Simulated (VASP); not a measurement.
Input of a VASP 6.6.1 run:

Contents of INCAR:

```
SYSTEM = LuPd
PREC = Accurate ; ENCUT = 520
EDIFF = 1E-7 ; ISMEAR = -1
SIGMA = 0.05 ; LREAL = .False.
LASPH = .True. ; NELM = 80
ALGO = Normal ; ISIF = 2
LWAVE = .False. ; LCHARG = .False.
GGA = PS ; NBANDS = 24
```

File KPOINTS:

```
Automatic mesh
0
Gamma
  10 10 10
  0 0 0
```

Contents of POSCAR:

```
LuPd
1.0
    3.3467000000      0.0000000000      0.0000000000
    0.0000000000      3.3467000000      0.0000000000
    0.0000000000      0.0000000000      3.4150000000
Lu Pd
1 1
Direct
    0.0000000000      0.0000000000      0.0000000000
    0.5000000000      0.5000000000      0.5000000000
```

Potentials or basis: VASP PAW PBE potentials, release 64 (Lu, Pd).

Run with:

```sh
$ cat potpaw_PBE.64/Lu/POTCAR potpaw_PBE.64/Pd/POTCAR > POTCAR
$ mpirun -np 1 vasp_std > vasp.out
```

Q: What does it give for the band gap on the k mesh?

A: Zero (an odd number of electrons rules out a gap without spin polarisation).

Q: Estimate the pressure.

A: 2.6 GPa.

Stress tensor (GPa, compression positive):
```
2.77 0.00 0.00
0.00 2.77 0.00
0.00 0.00 2.11
```

Caveat: the cell differs from its parent crystal (equal xx and yy strain of -2 %); the PAW data sets were made with another functional, which shifts forces and pressure a little; spin-orbit coupling is left out, which moves the levels of the heavy elements.

The PBEsol single point behind this (2 atoms in its input) took 3.5 min (wall time) on one MPI rank of virtual AMD Turin. The host was shared, so the time is rough.
